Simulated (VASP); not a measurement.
# Lattice vibrations of ZnInGaO4, part 2 of 3

Wanted: whether ZnInGaO4 is dynamically stable, and its vibrational spectrum. The start is a computed cell from the Materials Project.

VASP 6.6.1; LDA; plane waves and PAW (In, Ga, Zn, O).

So far. Step 2 (Relax the host): The run ended after 9 ionic steps, 0.144 eV below its first step, once forces and stress met EDIFFG = -0.02.

### 3. Relax the host again, on a new basis

The volume changed by more than 5 %, so the plane waves of the start no longer fit; a second relaxation removes that error.

File INCAR:

```
SYSTEM = ZnInGaO4
PREC = Accurate
ENCUT = 520
EDIFF = 1E-06
NELM = 120
ISMEAR = 0
SIGMA = 0.05
LREAL = .FALSE.
ALGO = Normal
GGA = CA
NBANDS = 28
LORBIT = 11
LWAVE = .FALSE.
LCHARG = .FALSE.
KPAR = 4
IBRION = 2
NSW = 30
ISIF = 3
EDIFFG = -0.02
POTIM = 0.4
```

File POSCAR:

```
ZnInGaO4
1.0
    1.6526232552      0.9541424813      8.5267974472
   -1.6526232552      0.9541424813      8.5267974472
    0.0000000000     -1.9082849625      8.5267974472
In Ga Zn O
1 1 1 4
Direct
    0.0026918975      0.0026918975      0.0026918975
    0.7874392926      0.7874392926      0.7874392926
    0.2184022528      0.2184022528      0.2184022528
    0.8642465767      0.8642465767      0.8642465767
    0.1214326264      0.1214326264      0.1214326264
    0.7113854241      0.7113854241      0.7113854241
    0.2944029300      0.2944029300      0.2944029300
```

File KPOINTS:

```
Automatic mesh
0
Gamma
7 7 7
0 0 0
```

Potentials, in the order of the species: In, Ga, Zn and O (LDA family, release 64).

Started as:

```sh
mpirun -np 4 vasp_std
```

Log:

```text
[... set-up lines as in an earlier step ...]
 entering main loop
       N       E                     dE             d eps       ncg     rms          rms(c)
DAV:   1     0.376220171443E+03    0.37622E+03   -0.20524E+04  2464   0.164E+03
DAV:   2    -0.876447576221E+01   -0.38498E+03   -0.36743E+03  2816   0.400E+02
DAV:   3    -0.495255415161E+02   -0.40761E+02   -0.40278E+02  2872   0.138E+02
DAV:   4    -0.504753793074E+02   -0.94984E+00   -0.94495E+00  3012   0.218E+01
DAV:   5    -0.504867525696E+02   -0.11373E-01   -0.11363E-01  2948   0.243E+00    0.191E+01
DAV:   6    -0.439914395301E+02    0.64953E+01   -0.22536E+01  3788   0.665E+01    0.976E+00
DAV:   7    -0.440314979290E+02   -0.40058E-01   -0.33755E+00  2672   0.147E+01    0.521E+00
DAV:   8    -0.439130342959E+02    0.11846E+00   -0.67966E-01  2996   0.588E+00    0.174E+00
DAV:   9    -0.438650122609E+02    0.48022E-01   -0.13151E-01  3856   0.468E+00    0.366E-01
DAV:  10    -0.438669280104E+02   -0.19157E-02   -0.27874E-02  2664   0.110E+00    0.261E-01
DAV:  11    -0.438662557515E+02    0.67226E-03   -0.22462E-03  3540   0.387E-01    0.106E-01
DAV:  12    -0.438662537831E+02    0.19684E-05   -0.34955E-04  2968   0.152E-01    0.309E-02
DAV:  13    -0.438662561858E+02   -0.24027E-05   -0.72107E-05  2948   0.566E-02    0.970E-03
DAV:  14    -0.438662551463E+02    0.10395E-05   -0.58629E-06  2860   0.266E-02    0.321E-03
DAV:  15    -0.438662551458E+02    0.52296E-09   -0.15278E-06  1556   0.128E-02
   1 F= -.43866255E+02 E0= -.43866255E+02  d E =-.438663E+02
 curvature:   0.00 expect dE= 0.000E+00 dE for cont linesearch  0.000E+00
 trial: gam= 0.00000 g(F)=  0.288E-04 g(S)=  0.865E-05 ort = 0.000E+00 (trialstep = 0.100E+01)
 search vector abs. value=  0.374E-04
 reached required accuracy - stopping structural energy minimisation
```

Elapsed: 3.1 min, on 4 MPI ranks of Intel Xeon 6975P-C (Granite Rapids), shared host; peak memory 2.6 GiB.

Parts of OUTCAR (step 3):

```text
  LATTYP: Found a trigonal (rhomboedric) cell.
 ALAT       =     8.7377243149
 COS(alpha) =     0.9284547116

The static configuration has the point symmetry C_3v.

 Found     44 irreducible k-points:

   ENCUT  =  520.0 eV  38.22 Ry    6.18 a.u.  16.25 16.25 16.25*2*pi/ulx,y,z

   NELECT =      42.0000    total number of electrons

 E-fermi :   2.8956

 k-point     1 :       0.0000    0.0000    0.0000
  band No.  band energies     occupation
    ...
     17       1.6638      2.00000
     18       1.6638      2.00000
     19       1.9985      2.00000
     20       2.5924      2.00000
     21       2.5924      2.00000
     22       3.8185      0.00000
     23       6.9571      0.00000
     24       7.6216      0.00000
     25       8.1699      0.00000
     26      12.6184      0.00000
    ...

 k-point     2 :       0.1429    0.0000    0.0000
  band No.  band energies     occupation
    ...
     17       1.2960      2.00000
     18       1.6871      2.00000
     19       1.8531      2.00000
     20       2.2205      2.00000
     21       2.4197      2.00000
     22       5.0335      0.00000
     23       7.2407      0.00000
     24       8.0400      0.00000
     25       8.9112      0.00000
     26      11.7748      0.00000
    ...

  Total        0.0123806      0.0123806     -0.0355305      0.0000000     -0.0000000      0.0000000
  in kB        0.2458825      0.2458825     -0.7056482      0.0000000     -0.0000000      0.0000000
  external PRESSURE =      -0.0712944 kB  Pullay stress =       0.0000000 kB

  energy-cutoff  :      520.00
  volume of cell :       80.67
      direct lattice vectors                 reciprocal lattice vectors
     1.652623255  0.954142481  8.526797447     0.302549295  0.174676917  0.039092442
    -1.652623255  0.954142481  8.526797447    -0.302549295  0.174676917  0.039092442
     0.000000000 -1.908284963  8.526797447     0.000000000 -0.349353833  0.039092442

 POSITION                                       TOTAL-FORCE (eV/Angst)
 -----------------------------------------------------------------------------------
      0.00000      0.00000      0.06886         0.000000     -0.000000     -0.000825
      0.00000      0.00000     20.14301         0.000000     -0.000000     -0.012315
      0.00000      0.00000      5.58682         0.000000     -0.000000     -0.009710
      0.00000      0.00000     22.10777         0.000000      0.000000      0.008608
      0.00000      0.00000      3.10629         0.000000      0.000000      0.016897
      0.00000      0.00000     18.19752         0.000000     -0.000000     -0.009560
      0.00000      0.00000      7.53094         0.000000      0.000000      0.006904
 -----------------------------------------------------------------------------------
    total drift:                               -0.000000     -0.000000     -0.001881

  FREE ENERGIE OF THE ION-ELECTRON SYSTEM (eV)
  ---------------------------------------------------
  free  energy   TOTEN  =       -43.8662551458 eV

  energy  without entropy=      -43.8662551458  energy(sigma->0) =      -43.86625515

 total charge
# of ion       s       p       d       tot
------------------------------------------
    1        1.006   1.444   0.581   3.031
    2        0.930   1.342   0.498   2.770
    3        0.459   0.505   9.913  10.876
    4        1.541   3.457   0.000   4.999
    5        1.545   3.498   0.000   5.042
    6        1.555   3.446   0.000   5.001
    7        1.550   3.428   0.000   4.978
--------------------------------------------------
tot          8.586  17.120  10.992  36.697

[... 4 parts as in an earlier step ...]

[... 7 further parts left out ...]
```

Little changed from the start: no atom moved by 0.005 Å and no cell edge by 0.1 %.

Numbers from this step:

```yaml
electronic_cycles: 15
fermi_energy: 2.896 eV
pressure: -0.007129 GPa
```

The start already met the threshold, so nothing moved.

### 4. Tight relaxation

Force constants are second derivatives, so residual forces and stress must first be far smaller than in an ordinary relaxation. Mesh and cutoff differ from the relaxation before, which can move the cell too.

File INCAR:

```
SYSTEM = ZnInGaO4
PREC = Accurate
ENCUT = 480
EDIFF = 1E-08
NELM = 120
ISMEAR = 0
SIGMA = 0.05
LREAL = .FALSE.
ALGO = Fast
GGA = CA
NBANDS = 28
LORBIT = 11
LWAVE = .FALSE.
LCHARG = .FALSE.
KPAR = 4
IBRION = 1
NSW = 30
ISIF = 3
EDIFFG = -0.002
POTIM = 0.4
```

POSCAR is that of step 3.

File KPOINTS:

```
Automatic mesh
0
Gamma
9 9 9
0 0 0
```

Started as:

```sh
mpirun -np 4 vasp_std
```

Log:

```text
[... set-up lines as in an earlier step ...]
 entering main loop
       N       E                     dE             d eps       ncg     rms          rms(c)
DAV:   1     0.356693514347E+03    0.35669E+03   -0.19779E+04  4760   0.156E+03
DAV:   2    -0.120614840589E+02   -0.36875E+03   -0.35137E+03  5404   0.382E+02
DAV:   3    -0.496682217348E+02   -0.37607E+02   -0.37227E+02  5584   0.131E+02
DAV:   4    -0.504752543047E+02   -0.80703E+00   -0.80310E+00  5852   0.201E+01
DAV:   5    -0.504851311913E+02   -0.98769E-02   -0.98686E-02  5656   0.227E+00    0.190E+01
RMM:   6    -0.440900432386E+02    0.63951E+01   -0.21871E+01  4760   0.249E+01    0.106E+01
RMM:   7    -0.439980310387E+02    0.92012E-01   -0.23739E+00  4760   0.116E+01    0.447E+00
RMM:   8    -0.438906964664E+02    0.10733E+00   -0.56777E-01  4760   0.570E+00    0.274E+00
RMM:   9    -0.438671910040E+02    0.23505E-01   -0.18389E-01  4760   0.346E+00    0.317E-01
RMM:  10    -0.438702174080E+02   -0.30264E-02   -0.68867E-02  5149   0.114E+00    0.326E-01
RMM:  11    -0.438702131211E+02    0.42868E-05   -0.54238E-03  4816   0.556E-01    0.151E-01
RMM:  12    -0.438703093942E+02   -0.96273E-04   -0.19766E-03  4768   0.227E-01    0.720E-02
RMM:  13    -0.438702343322E+02    0.75062E-04   -0.66071E-04  4809   0.147E-01    0.191E-02
RMM:  14    -0.438702592903E+02   -0.24958E-04   -0.24004E-04  4813   0.903E-02    0.248E-02
RMM:  15    -0.438702463283E+02    0.12962E-04   -0.45208E-05  4779   0.542E-02    0.114E-02
RMM:  16    -0.438702458039E+02    0.52441E-06   -0.18573E-05  4789   0.241E-02    0.297E-03
RMM:  17    -0.438702460678E+02   -0.26392E-06   -0.30800E-06  5019   0.976E-03    0.406E-03
RMM:  18    -0.438702460212E+02    0.46603E-07   -0.59353E-07  4806   0.608E-03    0.176E-03
RMM:  19    -0.438702460373E+02   -0.16096E-07   -0.19515E-07  4714   0.223E-03    0.163E-03
RMM:  20    -0.438702460290E+02    0.82555E-08   -0.11178E-07  4595   0.210E-03    0.617E-04
RMM:  21    -0.438702460213E+02    0.77330E-08   -0.19801E-08  3106   0.966E-04
   1 F= -.43870246E+02 E0= -.43870246E+02  d E =-.438702E+02
 BRION: g(F)=  0.282E-04 g(S)=  0.303E-03
 bond charge predicted
       N       E                     dE             d eps       ncg     rms          rms(c)
DAV:   1    -0.438719018119E+02   -0.16558E-02   -0.31927E-02  6044   0.278E+00    0.309E-01
RMM:   2    -0.438703503244E+02    0.15515E-02   -0.60322E-03  4760   0.679E-01    0.117E-01
RMM:   3    -0.438703572902E+02   -0.69658E-05   -0.12725E-03  4764   0.229E-01    0.470E-02
RMM:   4    -0.438703216898E+02    0.35600E-04   -0.21555E-04  4764   0.129E-01    0.351E-02
RMM:   5    -0.438703100298E+02    0.11660E-04   -0.77517E-05  4760   0.612E-02    0.150E-02
RMM:   6    -0.438703066803E+02    0.33495E-05   -0.31093E-05  4785   0.334E-02    0.948E-03
RMM:   7    -0.438703067896E+02   -0.10929E-06   -0.85430E-06  4761   0.258E-02    0.468E-03
RMM:   8    -0.438703064274E+02    0.36220E-06   -0.20327E-06  4939   0.707E-03    0.217E-03
RMM:   9    -0.438703063865E+02    0.40896E-07   -0.48073E-07  4760   0.409E-03    0.354E-04
RMM:  10    -0.438703063906E+02   -0.40800E-08   -0.80547E-08  3807   0.185E-03
   2 F= -.43870306E+02 E0= -.43870306E+02  d E =-.603693E-04
[... from here on, the cycles between the ionic steps are left out ...]
   3 F= -.43870365E+02 E0= -.43870365E+02  d E =-.584565E-04
   4 F= -.43870375E+02 E0= -.43870375E+02  d E =-.104268E-04
   5 F= -.43870393E+02 E0= -.43870393E+02  d E =-.175488E-04
   6 F= -.43870398E+02 E0= -.43870398E+02  d E =-.504757E-05
   7 F= -.43870400E+02 E0= -.43870400E+02  d E =-.196295E-05
   8 F= -.43870400E+02 E0= -.43870400E+02  d E =-.308542E-06
   9 F= -.43870400E+02 E0= -.43870400E+02  d E =-.255225E-06
 BRION: g(F)=  0.326E-06 g(S)=  0.120E-06 retain N=  1 mean eig= 0.40
 eig:   0.397
 bond charge predicted
       N       E                     dE             d eps       ncg     rms          rms(c)
DAV:   1    -0.438704006364E+02   -0.23615E-06   -0.36395E-05  4824   0.434E-02    0.243E-03
RMM:   2    -0.438704006230E+02    0.13421E-07   -0.92924E-07  4760   0.741E-03    0.782E-04
RMM:   3    -0.438704006275E+02   -0.45379E-08   -0.11056E-07  4687   0.272E-03    0.454E-04
RMM:   4    -0.438704006257E+02    0.18053E-08   -0.23398E-08  3012   0.142E-03
  10 F= -.43870401E+02 E0= -.43870401E+02  d E =-.228702E-06
 BRION: g(F)=  0.238E-06 g(S)=  0.147E-06 retain N=  1 mean eig= 0.14
 eig:   0.140
 reached required accuracy - stopping structural energy minimisation
```

Elapsed: 19 min, on 4 MPI ranks; peak memory 2.5 GiB; 61 min of CPU time.

OUTCAR, selected parts (step 4):

```text
The static configuration has the point symmetry C_3v.

 Found     85 irreducible k-points:

   k-points           NKPTS =     85   k-points in BZ     NKDIM =     85   number of bands    NBANDS=     28

   dimension x,y,z NGX =    64 NGY =   64 NGZ =   64
   dimension x,y,z NGXF=   128 NGYF=  128 NGZF=  128

   ENCUT  =  480.0 eV  35.28 Ry    5.94 a.u.  15.61 15.61 15.61*2*pi/ulx,y,z

   NELECT =      42.0000    total number of electrons

 E-fermi :   2.8391

 k-point     1 :       0.0000    0.0000    0.0000
  band No.  band energies     occupation
    ...
     17       1.6721      2.00000
     18       1.6721      2.00000
     19       2.0079      2.00000
     20       2.6120      2.00000
     21       2.6120      2.00000
     22       3.8381      0.00000
     23       6.9760      0.00000
     24       7.6507      0.00000
     25       8.1810      0.00000
     26      12.6286      0.00000
    ...

 k-point     2 :       0.1111   -0.0000    0.0000
  band No.  band energies     occupation
    ...
     17       1.4193      2.00000
     18       1.6903      2.00000
     19       1.9204      2.00000
     20       2.3210      2.00000
     21       2.5032      2.00000
     22       4.6652      0.00000
     23       7.1554      0.00000
     24       7.9194      0.00000
     25       8.6549      0.00000
     26      12.0428      0.00000
    ...

  Total       -0.0027146     -0.0027146     -0.0034500      0.0000000     -0.0000000      0.0000000
  in kB       -0.0539831     -0.0539831     -0.0686052      0.0000000     -0.0000000      0.0000000
  external PRESSURE =      -0.0588571 kB  Pullay stress =       0.0000000 kB

  energy-cutoff  :      480.00
  volume of cell :       80.57
      direct lattice vectors                 reciprocal lattice vectors
     1.652505138  0.954074286  8.517074486     0.302570920  0.174689402  0.039137069
    -1.652505138  0.954074286  8.517074486    -0.302570920  0.174689402  0.039137069
     0.000000000 -1.908148572  8.517074486     0.000000000 -0.349378804  0.039137069

 POSITION                                       TOTAL-FORCE (eV/Angst)
 -----------------------------------------------------------------------------------
      0.00000      0.00000      0.06730         0.000000     -0.000000     -0.000874
      0.00000      0.00000     20.11960         0.000000      0.000000      0.000243
      0.00000      0.00000      5.57848         0.000000     -0.000000     -0.001138
      0.00000      0.00000     22.08424         0.000000      0.000000      0.000300
      0.00000      0.00000      3.10577         0.000000      0.000000      0.001921
      0.00000      0.00000     18.17601         0.000000      0.000000      0.000057
      0.00000      0.00000      7.52229         0.000000     -0.000000     -0.000508
 -----------------------------------------------------------------------------------
    total drift:                               -0.000000     -0.000000      0.001050

  FREE ENERGIE OF THE ION-ELECTRON SYSTEM (eV)
  ---------------------------------------------------
  free  energy   TOTEN  =       -43.8704006257 eV

  energy  without entropy=      -43.8704006257  energy(sigma->0) =      -43.87040063

 total charge
# of ion       s       p       d       tot
------------------------------------------
    1        1.006   1.447   0.582   3.035
    2        0.930   1.343   0.499   2.773
    3        0.459   0.506   9.914  10.879
    4        1.546   3.459   0.000   5.004
    5        1.549   3.499   0.000   5.048
    6        1.559   3.447   0.000   5.006
    7        1.554   3.430   0.000   4.984
--------------------------------------------------
tot          8.604  17.130  10.996  36.729

[... 4 parts as in an earlier step ...]

[... 6 further parts left out ...]
```

CONTCAR:

```
ZnInGaO4
   1.00000000000000
     1.6525051376236304    0.9540742860854450    8.5170744864570462
    -1.6525051376236304    0.9540742860854450    8.5170744864570462
     0.0000000000000000   -1.9081485720710114    8.5170744864570658
  In              Ga              Zn              O
     1     1     1     4
Direct
     0.0026341141315769    0.0026341141315769    0.0026341141315769
     0.7874221625569632    0.7874221625569632    0.7874221625569632
     0.2183253810437521    0.2183253810437521    0.2183253810437521
     0.8643123983533259    0.8643123983533259    0.8643123983533259
     0.1215507487210620    0.1215507487210620    0.1215507487210620
     0.7113558840598986    0.7113558840598986    0.7113558840598986
     0.2944003112334135    0.2944003112334135    0.2944003112334135
```

The steps of the relaxation:

| step | energy less that of the first step (eV) | largest force (eV/Å) | pressure (GPa) | volume (Å³) |
| --- | --- | --- | --- | --- |
| 1 | 0.0000 | 0.0169 | -0.26 | 80.67 |
| 2 | -0.0001 | 0.0125 | 0.21 | 80.49 |
| 3 | -0.0001 | 0.0100 | -0.05 | 80.59 |
| 4 | -0.0001 | 0.0091 | -0.03 | 80.58 |
| 5 | -0.0001 | 0.0052 | -0.03 | 80.58 |
| 6 | -0.0002 | 0.0051 | 0.04 | 80.55 |
| 7 | -0.0002 | 0.0029 | 0.00 | 80.57 |
| 8 | -0.0002 | 0.0025 | -0.01 | 80.57 |
| 9 | -0.0002 | 0.0022 | 0.01 | 80.57 |
| 10 | -0.0002 | 0.0019 | -0.01 | 80.57 |

| conventional cell, symmetrised | before | after | change |
| --- | --- | --- | --- |
| a (Å) | 3.305 | 3.305 | -0.0 % |
| b (Å) | 3.305 | 3.305 | -0.0 % |
| c (Å) | 25.580 | 25.551 | -0.1 % |
| volume (Å³/atom) | 11.52 | 11.51 | -0.1 % |

Final coordinates:

```xyz
7
Lattice="1.6525 0.9541 8.5171 -1.6525 0.9541 8.5171 0.0000 -1.9081 8.5171" Properties=species:S:1:pos:R:3 pbc="T T T"
In    0.0000    0.0000    0.0673
Ga    0.0000    0.0000   20.1196
Zn    0.0000    0.0000    5.5785
O     0.0000    0.0000   22.0842
O     0.0000    0.0000    3.1058
O     0.0000    0.0000   18.1760
O     0.0000    0.0000    7.5223
```

This step gave:

- electronic cycles: 81
- Fermi energy: 2.839 eV
- pressure: -0.005886 GPa

The run ended after 10 ionic steps, 0.000 eV below its first step, once forces and stress met EDIFFG = -0.002.

[end of part 2 of 3]

[Lines on the potential files, build, host, timing and source positions are cut from VASP's logs without a mark.]

[Logs are printed without paths, hosts, clocks, repeated set-up lines and the standing remarks that a program may print on its own settings, such as how far it seeks lower states.]

[Hosts, paths, dates, database ids (printed as entryN), source tags and the programs' standing remarks are cut or masked in the printed files.]

[Runs that stopped without an error message from VASP are left out.]
